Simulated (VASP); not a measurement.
# MnIr (P4/mmm) in VASP: single point with r2SCAN

Aim: the single point of MnIr with r2SCAN.

Everything below comes from runs of VASP 6.6.1. Logs are shortened: lines on timing, memory, paths and dates and some standing lists are left out, and cuts for length are marked.

### Step 1. The cell of the first run

The structure is tetragonal, space group P4/mmm (No. 123). Conventional cell: a = 2.721 Å, b = 2.721 Å, c = 3.636 Å, α = 90.00°, β = 90.00°, γ = 90.00°. Within 3.9 Å of Mn (site symmetry 4/mmm) lie 8 Ir at 2.65 Å and 10 Mn at 2.72 to 3.85 Å. Ir (site symmetry 4/mmm) has 8 Mn at 2.65 Å and 10 Ir at 2.72 to 3.85 Å within 3.9 Å.

### Step 2. Single point, r2SCAN

The input, POSCAR:

```
MnIr
1.0
    3.8474610000      0.0000000000      0.0000000000
    0.0000000000      3.8474610000      0.0000000000
    0.0000000000      0.0000000000      3.6358750000
Mn Ir
2 2
Direct
    0.0000000000      0.5000000000      0.5000000000
    0.5000000000      0.0000000000      0.5000000000
    0.0000000000      0.0000000000      0.0000000000
    0.5000000000      0.5000000000      0.0000000000
```

The input, INCAR.step1:

```
SYSTEM = MnIr
PREC = Accurate ; ENCUT = 520
ISMEAR = -1 ; SIGMA = 0.1
LREAL = .FALSE. ; LASPH = .TRUE.
NELM = 60 ; NBANDS = 30
GGA = PE ; ALGO = Normal
EDIFF = 1E-4 ; LWAVE = .TRUE.
LCHARG = .FALSE.
```

The input, INCAR.step2:

```
SYSTEM = MnIr
PREC = Accurate ; ENCUT = 520
EDIFF = 1E-6 ; ISMEAR = -1
SIGMA = 0.1 ; LREAL = .FALSE.
LASPH = .TRUE. ; NELM = 60
ALGO = Normal ; ISIF = 2
LWAVE = .FALSE. ; LCHARG = .FALSE.
METAGGA = R2SCAN ; LMIXTAU = .TRUE.
NBANDS = 30 ; ISTART = 1
```

The input, KPOINTS:

```
regular mesh
0
G
  9 9 9
  0 0 0
```

Potentials or basis: VASP PAW PBE potentials, release 64 (Mn_pv, Ir).

Run with:

```bash
$ cat potpaw_PBE.64/Mn_pv/POTCAR potpaw_PBE.64/Ir/POTCAR > POTCAR
$ cp INCAR.step1 INCAR
$ mpirun -np 1 vasp_std > vasp.out
$ cp INCAR.step2 INCAR
$ mpirun -np 1 vasp_std > vasp.out
```

OUTCAR:

```text
SYSTEM = MnIr
   PREC = Accurate
   ENCUT = 520
   EDIFF = 1E-6
   ISMEAR = -1
   LREAL = .FALSE.
   LASPH = .TRUE.
   NELM = 60
   ISIF = 2
   METAGGA = R2SCAN
   ISTART = 1

 ion  position               nearest neighbor table
   1  0.000  0.500  0.500-   3 2.65   4 2.65   3 2.65   4 2.65   3 2.65   3 2.65   4 2.65   4 2.65
                             2 2.72   2 2.72   2 2.72   2 2.72
   2  0.500  0.000  0.500-   3 2.65   4 2.65   3 2.65   4 2.65   4 2.65   4 2.65   3 2.65   3 2.65
                             1 2.72   1 2.72   1 2.72   1 2.72
   3  0.000  0.000  0.000-   1 2.65   2 2.65   1 2.65   2 2.65   1 2.65   1 2.65   2 2.65   2 2.65
                             4 2.72   4 2.72   4 2.72   4 2.72
   4  0.500  0.500  0.000-   1 2.65   2 2.65   1 2.65   2 2.65   2 2.65   2 2.65   1 2.65   1 2.65
                             3 2.72   3 2.72   3 2.72   3 2.72

  LATTYP: Found a simple tetragonal cell.
 ALAT       =     3.8474610000
 C/A-ratio  =     0.9450063301

  Lattice vectors:

 A1 = (   3.8474610000,   0.0000000000,   0.0000000000)
 A2 = (   0.0000000000,   3.8474610000,   0.0000000000)
 A3 = (   0.0000000000,   0.0000000000,   3.6358750000)

Analysis of symmetry for initial positions (statically):
=====================================================================
 Subroutine PRICEL returns following result:

  LATTYP: Found a simple tetragonal cell.
 ALAT       =     2.7205657635
 C/A-ratio  =     1.3364407686

  Lattice vectors:

 A1 = (   1.9237305000,  -1.9237305000,   0.0000000000)
 A2 = (   1.9237305000,   1.9237305000,   0.0000000000)
 A3 = (   0.0000000000,   0.0000000000,   3.6358750000)

   2 primitive cells build up your supercell.

 Routine SETGRP: Setting up the symmetry group for a
 simple tetragonal supercell.

 Subroutine GETGRP returns: Found 16 space group operations
 (whereof 16 operations were pure point group operations)
 out of a pool of 16 trial point group operations.

The static configuration has the point symmetry D_4h.

Analysis of symmetry for dynamics (positions and initial velocities):
=====================================================================
 Subroutine PRICEL returns following result:

  LATTYP: Found a simple tetragonal cell.
 ALAT       =     2.7205657635
 C/A-ratio  =     1.3364407686

  Lattice vectors:

 A1 = (   1.9237305000,  -1.9237305000,   0.0000000000)
 A2 = (   1.9237305000,   1.9237305000,   0.0000000000)
 A3 = (   0.0000000000,   0.0000000000,   3.6358750000)

   2 primitive cells build up your supercell.

 Routine SETGRP: Setting up the symmetry group for a
 simple tetragonal supercell.

 Subroutine GETGRP returns: Found 16 space group operations
 (whereof 16 operations were pure point group operations)
 out of a pool of 16 trial point group operations.

The dynamic configuration has the point symmetry D_4h.

 Subroutine INISYM returns: Found 16 space group operations
 (whereof 16 operations are pure point group operations),
 and found     2 'primitive' translations

----------------------------------------------------------------------------------------

                                     Primitive cell

  volume of cell :      26.9108

  direct lattice vectors                    reciprocal lattice vectors
     1.923730500 -1.923730500  0.000000000     0.259911666 -0.259911666  0.000000000
     1.923730500  1.923730500  0.000000000     0.259911666  0.259911666  0.000000000
     0.000000000  0.000000000  3.635875000     0.000000000  0.000000000  0.275036958

  length of vectors
     2.720565763  2.720565763  3.635875000     0.367570604  0.367570604  0.275036958

  position of ions in fractional coordinates (direct lattice)
     0.500000000  0.500000000  0.500000000
     0.000000000  0.000000000  0.000000000

  ion indices of the primitive-cell ions
   primitive index   ion index
                 1           1
                 2           3

----------------------------------------------------------------------------------------

 KPOINTS: regular mesh

Automatic generation of k-mesh.
 Grid dimensions read from file:
 generate k-points for:    9    9    9

 Generating k-lattice:

  Cartesian coordinates                     Fractional coordinates (reciprocal lattice)
     0.028879074  0.000000000  0.000000000     0.111111111  0.000000000  0.000000000
     0.000000000  0.028879074  0.000000000     0.000000000  0.111111111  0.000000000
     0.000000000  0.000000000  0.030559662     0.000000000  0.000000000  0.111111111

  Length of vectors
     0.028879074  0.028879074  0.030559662

  Shift w.r.t. Gamma in fractional coordinates (k-lattice)
     0.000000000  0.000000000  0.000000000

 Subroutine IBZKPT returns following result:
 ===========================================

 Found     75 irreducible k-points:

 Following reciprocal coordinates:
            Coordinates               Weight
  0.000000  0.000000  0.000000      1.000000
  0.111111  0.000000  0.000000      4.000000
  0.222222  0.000000  0.000000      4.000000
  0.333333  0.000000  0.000000      4.000000
  0.444444  0.000000  0.000000      4.000000
  0.111111  0.111111  0.000000      4.000000
[... 16 lines left out ...]
  0.333333  0.111111  0.111111     16.000000
  0.444444  0.111111  0.111111     16.000000
 [... further k-points ...]
   k-points           NKPTS =     75   k-points in BZ     NKDIM =     75   number of bands    NBANDS=     30
   number of dos      NEDOS =    301   number of ions     NIONS =      4
   total plane-waves  NPLWV =  25200
   dimension x,y,z NGX =    30 NGY =   30 NGZ =   28
   dimension x,y,z NGXF=    60 NGYF=   60 NGZF=   56
   ions per type =               2   2
   NGX,Y,Z   is equivalent  to a cutoff of  12.96, 12.96, 12.80 a.u.
   NGXF,Y,Z  is equivalent  to a cutoff of  25.93, 25.93, 25.61 a.u.
 SYSTEM =  MnIr
   PREC   = accura    normal or accurate (medium, high low for compatibility)
   ISTART =      1    job   : 0-new  1-cont  2-samecut
   ICHARG =      0    charge: 1-file 2-atom 10-const
   ISPIN  =      1    spin polarized calculation?
   LNONCOLLINEAR =      F non collinear calculations
   LSORBIT =      F    spin-orbit coupling
   LASPH  =      T    aspherical Exc in radial PAW
   ENCUT  =  520.0 eV  38.22 Ry    6.18 a.u.   7.15  7.15  6.76*2*pi/ulx,y,z
   NELM   =     60;   NELMIN=  2; NELMDL=  0     # of ELM steps
   EDIFF  = 0.1E-05   stopping-criterion for ELM
   LREAL  =      F    real-space projection
   EDIFFG = 0.1E-04   stopping-criterion for IOM
   NSW    =      0    number of steps for IOM
   IBRION =     -1    ionic relax: 0-MD 1-quasi-New 2-CG
   NFREE  =      0    steps in history (QN), initial steepest desc. (CG)
   ISIF   =      2    stress and relaxation
   ISYM   =      2    0-nonsym 1-usesym 2-fastsym
   POTIM  = 0.5000    time-step for ionic-motion
   TEBEG  =    0.0;   TEEND  =   0.0 temperature during run
   PSTRESS=    0.0 pullay stress
   NELECT =      44.0000    total number of electrons
   NUPDOWN=      -1.0000    fix difference up-down
   EMIN   =  10.00;   EMAX   =-10.00  energy-range for DOS
   EFERMI =   0.00;   METHOD = LEGACY
   ISMEAR =    -1;   SIGMA  =   0.10  broadening in eV -4-tet -1-fermi 0-gaus
   EFERMI_NEDOS =   21; number of points for ismear=-14 and -15
   IALGO  =     38    algorithm
   IMIX   =      4    mixing-type and parameters
     AMIX     =   0.40;   BMIX     =  1.00
     AMIX_MAG =   1.60;   BMIX_MAG =  1.00
  volume/ion in A,a.u.               =      13.46        90.80
  Fermi-wavevector in a.u.,A,eV,Ry     =   1.530758  2.892714 31.881452  2.343221
  Thomas-Fermi vector in A             =   2.638197
   LORBIT       =      0    0 simple, 1 ext, 2 COOP (PROOUT), +10 PAW based schemes
   METAGGA = R2SCAN    functional components
   LHFCALC =     F    Hartree Fock is set to
   AEXX    =    0.0000 exact exchange contribution
   IVDW    =     0    specifies the selected vdW correction
   LEPSILON=     F    determine dielectric tensor
   LRPA    =     F    only Hartree local field effects (RPA)
 non-spin polarized calculation
  energy-cutoff  :      520.00
  volume of cell :       53.82
 maximum number of plane-waves:      1464
 NGX is ok and might be reduce to    30
   NGX = 15   NGY = 15   NGZ = 13

 number of electron      43.9999970 magnetization

 Free energy of the ion-electron system (eV)
  ---------------------------------------------------
  ext. energy  EPLUGINS =         0.00000000
  ---------------------------------------------------
  free energy    TOTEN  =      -133.60028514 eV

  energy without entropy =     -133.40149058  energy(sigma->0) =     -133.50088786

 E-fermi :   9.0718     XC(G=0): -14.8182

 val. band max:        9.0705968522   @ k =   0.2222   0.1111   0.3333
 cond. band min:       9.0880162129   @ k =   0.4444   0.4444   0.0000
 fundamental gap:      0.0174193607
 Fermi energy:         9.0718479886

 k-point     1 :       0.0000    0.0000    0.0000
  band No.  band energies     occupation
      1     -40.8978      2.00000
      2     -40.8978      2.00000
      3     -40.8872      2.00000
      4     -40.8571      2.00000
      5     -40.7510      2.00000
      6     -40.7510      2.00000
[... 22 lines left out ...]
     29      11.1185      0.00000
     30      12.4086      0.00000

 k-point     2 :       0.1111    0.0000    0.0000
  band No.  band energies     occupation
      1     -40.8939      2.00000
      2     -40.8934      2.00000
      3     -40.8865      2.00000
      4     -40.8582      2.00000
      5     -40.7560      2.00000
      6     -40.7555      2.00000
[... 22 lines left out ...]
     29      12.4701      0.00000
     30      13.3322      0.00000

 k-point     3 :       0.2222    0.0000    0.0000
  band No.  band energies     occupation
      1     -40.8844      2.00000
      2     -40.8827      2.00000
      3     -40.8807      2.00000
      4     -40.8613      2.00000
      5     -40.7703      2.00000
      6     -40.7683      2.00000
[... 22 lines left out ...]
     29      13.9435      0.00000
     30      14.8611      0.00000

 k-point     4 :       0.3333    0.0000    0.0000
  band No.  band energies     occupation
      1     -40.8810      2.00000
      2     -40.8659      2.00000
      3     -40.8648      2.00000
      4     -40.8613      2.00000
      5     -40.7915      2.00000
      6     -40.7879      2.00000
[... 616 lines left out ...]
     29      13.7669      0.00000
     30      14.4659      0.00000

 k-point    23 :       0.3333    0.1111    0.1111
  band No.  band energies     occupation
      1     -40.8879      2.00000
      2     -40.8815      2.00000
      3     -40.8671      2.00000
      4     -40.8343      2.00000
      5     -40.8191      2.00000
      6     -40.7651      2.00000
[... 22 lines left out ...]
     29      14.9856      0.00000
     30      15.8036      0.00000

 k-point    24 :       0.4444    0.1111    0.1111
  band No.  band energies     occupation
      1     -40.8771      2.00000
      2     -40.8721      2.00000
      3     -40.8696      2.00000
      4     -40.8457      2.00000
      5     -40.8085      2.00000
      6     -40.7845      2.00000
[... 22 lines left out ...]
     29      16.1216      0.00000
     30      16.9442      0.00000

 [... further k-points ...]
[... 5 lines left out ...]
  --------------------------------------------------------------------------------------
  -------------------------------------------------------------------------------------
  Total       -8.1839328     -8.1839328     -5.2766637      0.0000000      0.0000000      0.0000000
  in kB     -243.6212922   -243.6212922   -157.0770009      0.0000000      0.0000000      0.0000000
  external PRESSURE =    -214.7731951 kB  Pullay stress =       0.0000000 kB

 VOLUME and BASIS-vectors are now :
 -----------------------------------------------------------------------------
  energy-cutoff  :      520.00
  volume of cell :       53.82
      direct lattice vectors                 reciprocal lattice vectors
     3.847461000  0.000000000  0.000000000     0.259911666  0.000000000  0.000000000
     0.000000000  3.847461000  0.000000000     0.000000000  0.259911666  0.000000000
     0.000000000  0.000000000  3.635875000     0.000000000  0.000000000  0.275036958

 POSITION                                       TOTAL-FORCE (eV/Angst)
 -----------------------------------------------------------------------------------
      0.00000      1.92373      1.81794         0.000000     -0.000000      0.000000
      1.92373      0.00000      1.81794         0.000000     -0.000000      0.000000
      0.00000      0.00000      0.00000        -0.000000      0.000000      0.000000
      1.92373      1.92373      0.00000        -0.000000      0.000000     -0.000000
 -----------------------------------------------------------------------------------
    total drift:                                0.000000      0.000000     -0.000000

  FREE ENERGIE OF THE ION-ELECTRON SYSTEM (eV)
  ---------------------------------------------------
  free  energy   TOTEN  =      -133.6002851443 eV

  energy  without entropy=     -133.4014905762  energy(sigma->0) =     -133.50088786
```

Wall time 5.2 min (1 thread of Intel Xeon Platinum 8488C (Sapphire Rapids), shared host); peak memory 0.24 GiB.

What came out:

| Item | Value |
| --- | --- |
| Free energy | -133.6003 eV |
| Pressure | -21.5 GPa |
| Band gap on the k mesh | zero (bands 22 and 23 overlap by 1.81 eV) |

Caveat: the stress differs along the axes, from -24 to -16 GPa; the PAW data sets were made with another functional, which shifts forces and pressure a little; spin-orbit coupling is left out, which moves the levels of the heavy elements; the run has no spin polarisation. Spin polarisation is off, so any magnetic state and its effect on volume and gap are missing.
